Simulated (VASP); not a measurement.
# Hf3Te2 in VASP: single point with PBE

Aim: the single point of Hf3Te2 with PBE.

All numbers are computed with VASP 6.6.1; they aren't measurements. Logs are shortened: lines on timing, memory, paths and dates and some standing lists are left out, and cuts for length are marked.

**1. The cell of the first run**

The cell holds a slab with vacuum, 5 atoms: a = 3.684 Å, b = 3.684 Å, c = 19.082 Å, α = 90.00°, β = 90.00°, γ = 90.00°.

**2. Single point, PBE**

INCAR reads:

```
PREC     = Accurate       # precision mode
ENCUT    = 400            # plane-wave cutoff, eV
EDIFF    = 1E-6           # SCF threshold, eV
ISMEAR   = 0              # smearing method
SIGMA    = 0.05           # smearing width, eV
LREAL    = F              # projectors in reciprocal space
LASPH    = T              # aspherical terms in the spheres
NELM     = 120            # most SCF steps
ALGO     = Normal         # electronic algorithm
ISIF     = 2              # what is computed and relaxed
LWAVE    = F              # write WAVECAR
LCHARG   = T              # write CHGCAR
GGA      = PE             # functional
LELF     = T              # ELF
LVHAR    = T            
NBANDS   = 29             # bands
GGA_COMPAT= F            
NELMDL   = -8
```

KPOINTS reads:

```
Automatic mesh
0
Gamma
  18 18 1
```

POSCAR reads:

```
Hf3Te2
1.0
    3.6836520600      0.0000000000      0.0000000000
    0.0000000000      3.6836520600      0.0000000000
    0.0000000000      0.0000000000     19.0823554000
Hf Te
3 2
Direct
    0.5000000000      0.5000000000      0.4093644400
    0.5000000000      0.5000000000      0.5906355600
    0.0000000000      0.0000000000      0.5000000000
    0.0000000000      0.0000000000      0.3406288100
    0.0000000000      0.0000000000      0.6593711900
```

Potentials or basis: VASP PAW PBE potentials, release 64 (Hf_pv, Te).

On the command line:

```bash
cat potpaw_PBE.64/Hf_pv/POTCAR potpaw_PBE.64/Te/POTCAR > POTCAR
mpirun -np 1 vasp_std > vasp.out
```

OUTCAR:

```text
PREC = Accurate
   ENCUT = 400
   EDIFF = 1E-6
   ISMEAR = 0
   LREAL = F
   LASPH = T
   NELM = 120
   ISIF = 2
   GGA = PE
   NELMDL = -8

 ion  position               nearest neighbor table
   1  0.500  0.500  0.409-   4 2.92   4 2.92   4 2.92   4 2.92   3 3.13   3 3.13   3 3.13   3 3.13
                             2 3.46
   2  0.500  0.500  0.591-   5 2.92   5 2.92   5 2.92   5 2.92   3 3.13   3 3.13   3 3.13   3 3.13
                             1 3.46
   3  0.000  0.000  0.500-   4 3.04   5 3.04   1 3.13   2 3.13   1 3.13   2 3.13   1 3.13   2 3.13
                             1 3.13   2 3.13
   4  0.000  0.000  0.341-   1 2.92   1 2.92   1 2.92   1 2.92   3 3.04
   5  0.000  0.000  0.659-   2 2.92   2 2.92   2 2.92   2 2.92   3 3.04

  LATTYP: Found a simple tetragonal cell.
 ALAT       =     3.6836520600
 C/A-ratio  =     5.1802817121

  Lattice vectors:

 A1 = (   3.6836520600,   0.0000000000,   0.0000000000)
 A2 = (   0.0000000000,   3.6836520600,   0.0000000000)
 A3 = (   0.0000000000,   0.0000000000,  19.0823554000)

Analysis of symmetry for initial positions (statically):
=====================================================================
 Subroutine PRICEL returns:
 Original cell was already a primitive cell.

 Routine SETGRP: Setting up the symmetry group for a
 simple tetragonal supercell.

 Subroutine GETGRP returns: Found 16 space group operations
 (whereof 16 operations were pure point group operations)
 out of a pool of 16 trial point group operations.

The static configuration has the point symmetry D_4h.

Analysis of symmetry for dynamics (positions and initial velocities):
=====================================================================
 Subroutine PRICEL returns:
 Original cell was already a primitive cell.

 Routine SETGRP: Setting up the symmetry group for a
 simple tetragonal supercell.

 Subroutine GETGRP returns: Found 16 space group operations
 (whereof 16 operations were pure point group operations)
 out of a pool of 16 trial point group operations.

The dynamic configuration has the point symmetry D_4h.

 Subroutine INISYM returns: Found 16 space group operations
 (whereof 16 operations are pure point group operations),
 and found     1 'primitive' translations

----------------------------------------------------------------------------------------

                                     Primitive cell

  volume of cell :     258.9341

  direct lattice vectors                    reciprocal lattice vectors
     3.683652060  0.000000000  0.000000000     0.271469722  0.000000000  0.000000000
     0.000000000  3.683652060  0.000000000     0.000000000  0.271469722  0.000000000
     0.000000000  0.000000000 19.082355400     0.000000000  0.000000000  0.052404432

  length of vectors
     3.683652060  3.683652060 19.082355400     0.271469722  0.271469722  0.052404432

  position of ions in fractional coordinates (direct lattice)
     0.500000000  0.500000000  0.409364440
     0.500000000  0.500000000  0.590635560
     0.000000000  0.000000000  0.500000000
     0.000000000  0.000000000  0.340628810
     0.000000000  0.000000000  0.659371190

  ion indices of the primitive-cell ions
   primitive index   ion index
                 1           1
                 2           2
                 3           3
                 4           4
                 5           5

----------------------------------------------------------------------------------------

 KPOINTS: Automatic mesh

Automatic generation of k-mesh.
 Grid dimensions read from file:
 generate k-points for:   18   18    1

 Generating k-lattice:

  Cartesian coordinates                     Fractional coordinates (reciprocal lattice)
     0.015081651  0.000000000  0.000000000     0.055555556  0.000000000  0.000000000
     0.000000000  0.015081651  0.000000000     0.000000000  0.055555556  0.000000000
     0.000000000  0.000000000  0.052404432     0.000000000  0.000000000  1.000000000

  Length of vectors
     0.015081651  0.015081651  0.052404432

  Shift w.r.t. Gamma in fractional coordinates (k-lattice)
     0.000000000  0.000000000  0.000000000

 Subroutine IBZKPT returns following result:
 ===========================================

 Found     55 irreducible k-points:

 Following reciprocal coordinates:
            Coordinates               Weight
  0.000000  0.000000  0.000000      1.000000
  0.055556  0.000000  0.000000      4.000000
  0.111111  0.000000  0.000000      4.000000
  0.166667  0.000000  0.000000      4.000000
  0.222222  0.000000  0.000000      4.000000
  0.277778  0.000000  0.000000      4.000000
[... 16 lines left out ...]
  0.277778  0.111111  0.000000      8.000000
  0.333333  0.111111  0.000000      8.000000
 [... further k-points ...]
   k-points           NKPTS =     55   k-points in BZ     NKDIM =     55   number of bands    NBANDS=     29
   number of dos      NEDOS =    301   number of ions     NIONS =      5
   total plane-waves  NPLWV =  72576
   dimension x,y,z NGX =    24 NGY =   24 NGZ =  126
   dimension x,y,z NGXF=    48 NGYF=   48 NGZF=  252
   ions per type =               3   2
   NGX,Y,Z   is equivalent  to a cutoff of  10.83, 10.83, 10.98 a.u.
   NGXF,Y,Z  is equivalent  to a cutoff of  21.66, 21.66, 21.95 a.u.
 SYSTEM =  unknown system
   PREC   = accura    normal or accurate (medium, high low for compatibility)
   ISTART =      0    job   : 0-new  1-cont  2-samecut
   ICHARG =      2    charge: 1-file 2-atom 10-const
   ISPIN  =      1    spin polarized calculation?
   LNONCOLLINEAR =      F non collinear calculations
   LSORBIT =      F    spin-orbit coupling
   LASPH  =      T    aspherical Exc in radial PAW
   ENCUT  =  400.0 eV  29.40 Ry    5.42 a.u.   6.01  6.01 31.12*2*pi/ulx,y,z
   NELM   =    120;   NELMIN=  2; NELMDL= -8     # of ELM steps
   EDIFF  = 0.1E-05   stopping-criterion for ELM
   LREAL  =      F    real-space projection
   EDIFFG = 0.1E-04   stopping-criterion for IOM
   NSW    =      0    number of steps for IOM
   IBRION =     -1    ionic relax: 0-MD 1-quasi-New 2-CG
   NFREE  =      0    steps in history (QN), initial steepest desc. (CG)
   ISIF   =      2    stress and relaxation
   ISYM   =      2    0-nonsym 1-usesym 2-fastsym
   POTIM  = 0.5000    time-step for ionic-motion
   TEBEG  =    0.0;   TEEND  =   0.0 temperature during run
   PSTRESS=    0.0 pullay stress
   NELECT =      42.0000    total number of electrons
   NUPDOWN=      -1.0000    fix difference up-down
   EMIN   =  10.00;   EMAX   =-10.00  energy-range for DOS
   EFERMI =   0.00;   METHOD = LEGACY
   ISMEAR =     0;   SIGMA  =   0.05  broadening in eV -4-tet -1-fermi 0-gaus
   EFERMI_NEDOS =   21; number of points for ismear=-14 and -15
   IALGO  =     38    algorithm
   IMIX   =      4    mixing-type and parameters
     AMIX     =   0.40;   BMIX     =  1.00
     AMIX_MAG =   1.60;   BMIX_MAG =  1.00
  volume/ion in A,a.u.               =      51.79       349.47
  Fermi-wavevector in a.u.,A,eV,Ry     =   0.892815  1.687176 10.845460  0.797119
  Thomas-Fermi vector in A             =   2.014813
   LORBIT       =      0    0 simple, 1 ext, 2 COOP (PROOUT), +10 PAW based schemes
   GGA     = PE    functional components
   LHFCALC =     F    Hartree Fock is set to
   AEXX    =    0.0000 exact exchange contribution
   IVDW    =     0    specifies the selected vdW correction
   LEPSILON=     F    determine dielectric tensor
   LRPA    =     F    only Hartree local field effects (RPA)
 non-spin polarized calculation
 Gauss-broadening in eV      SIGMA  =   0.05
  energy-cutoff  :      400.00
  volume of cell :      258.93
 maximum number of plane-waves:      4760
   NGX = 13   NGY = 13   NGZ = 63

 number of electron      42.0000014 magnetization

 Free energy of the ion-electron system (eV)
  ---------------------------------------------------
  ext. energy  EPLUGINS =         0.00000000
  ---------------------------------------------------
  free energy    TOTEN  =       -39.02035467 eV

  energy without entropy =      -39.01799301  energy(sigma->0) =      -39.01917384

 E-fermi :   0.9590     XC(G=0):  -5.6411

 val. band max:        0.9542347287   @ k =   0.5000   0.0000   0.0000
 cond. band min:       1.0036936759   @ k =   0.4444   0.0000   0.0000
 fundamental gap:      0.0494589472
 Fermi energy:         0.9590463922

 k-point     1 :       0.0000    0.0000    0.0000
  band No.  band energies     occupation
      1     -29.8919      2.00000
      2     -29.8580      2.00000
      3     -29.8494      2.00000
      4     -29.8494      2.00000
      5     -29.7959      2.00000
      6     -29.7959      2.00000
[... 21 lines left out ...]
     28       3.4518      0.00000
     29       3.4518      0.00000

 k-point     2 :       0.0556    0.0000    0.0000
  band No.  band energies     occupation
      1     -29.8960      2.00000
      2     -29.8591      2.00000
      3     -29.8488      2.00000
      4     -29.8478      2.00000
      5     -29.8006      2.00000
      6     -29.7956      2.00000
[... 21 lines left out ...]
     28       3.4446      0.00000
     29       3.4482      0.00000

 k-point     3 :       0.1111    0.0000    0.0000
  band No.  band energies     occupation
      1     -29.9062      2.00000
      2     -29.8653      2.00000
      3     -29.8487      2.00000
      4     -29.8431      2.00000
      5     -29.8106      2.00000
      6     -29.7945      2.00000
[... 21 lines left out ...]
     28       3.5971      0.00000
     29       3.9079      0.00000

 k-point     4 :       0.1667    0.0000    0.0000
  band No.  band energies     occupation
      1     -29.9189      2.00000
      2     -29.8821      2.00000
      3     -29.8517      2.00000
      4     -29.8359      2.00000
      5     -29.8168      2.00000
      6     -29.7929      2.00000
[... 597 lines left out ...]
     28       3.9099      0.00000
     29       4.2755      0.00000

 k-point    23 :       0.2778    0.1111    0.0000
  band No.  band energies     occupation
      1     -29.9361      2.00000
      2     -29.9322      2.00000
      3     -29.8808      2.00000
      4     -29.8274      2.00000
      5     -29.8108      2.00000
      6     -29.8025      2.00000
[... 21 lines left out ...]
     28       4.0618      0.00000
     29       4.3637      0.00000

 k-point    24 :       0.3333    0.1111    0.0000
  band No.  band energies     occupation
      1     -29.9577      2.00000
      2     -29.9437      2.00000
      3     -29.8920      2.00000
      4     -29.8221      2.00000
      5     -29.8049      2.00000
      6     -29.8003      2.00000
[... 21 lines left out ...]
     28       4.2076      0.00000
     29       4.2834      0.00000

 [... further k-points ...]

------------------------ aborting loop because EDIFF is reached ----------------------------------------

  FORCE on cell =-STRESS in cart. coord.  units (eV):
  Direction    XX          YY          ZZ          XY          YZ          ZX
  --------------------------------------------------------------------------------------
  -------------------------------------------------------------------------------------
  Total        1.1157255      1.1157255      0.4110468      0.0000000      0.0000000     -0.0000000
  in kB        6.9036496      6.9036496      2.5433885      0.0000000      0.0000000     -0.0000000
  external PRESSURE =       5.4502292 kB  Pullay stress =       0.0000000 kB

 VOLUME and BASIS-vectors are now :
 -----------------------------------------------------------------------------
  energy-cutoff  :      400.00
  volume of cell :      258.93
      direct lattice vectors                 reciprocal lattice vectors
     3.683652060  0.000000000  0.000000000     0.271469722  0.000000000  0.000000000
     0.000000000  3.683652060  0.000000000     0.000000000  0.271469722  0.000000000
     0.000000000  0.000000000 19.082355400     0.000000000  0.000000000  0.052404432

 POSITION                                       TOTAL-FORCE (eV/Angst)
 -----------------------------------------------------------------------------------
      1.84183      1.84183      7.81164        -0.000000     -0.000000      0.245679
      1.84183      1.84183     11.27072        -0.000000      0.000000     -0.245679
      0.00000      0.00000      9.54118        -0.000000      0.000000      0.000000
      0.00000      0.00000      6.50000         0.000000     -0.000000     -0.214101
      0.00000      0.00000     12.58236        -0.000000     -0.000000      0.214101
 -----------------------------------------------------------------------------------
    total drift:                                0.000000      0.000000      0.000000

  FREE ENERGIE OF THE ION-ELECTRON SYSTEM (eV)
  ---------------------------------------------------
  free  energy   TOTEN  =       -39.0203546652 eV

  energy  without entropy=      -39.0179930083  energy(sigma->0) =      -39.01917384
```

Run time: 11 min. Hardware: 1 thread of Oxide Virtual Turin-like, shared host; peak memory 0.38 GiB.

What came out:

```
Free energy            : -39.0204 eV
Largest force          : 0.246 eV/Å
Band gap on the k mesh : zero (bands 21 and 22 overlap by 1.75 eV)
```

Forces in eV/Å, atoms in the order of the input:
```
Hf   0.000  0.000  0.246
Hf   0.000  0.000 -0.246
Hf   0.000  0.000  0.000
Te   0.000  0.000 -0.214
Te   0.000  0.000  0.214
```

Caveat: there is no dipole correction, which matters where the two faces differ; spin-orbit coupling is left out, which moves the levels of the heavy elements.

The gap in the log of VASP goes by the Fermi energy; the results here count the filled bands.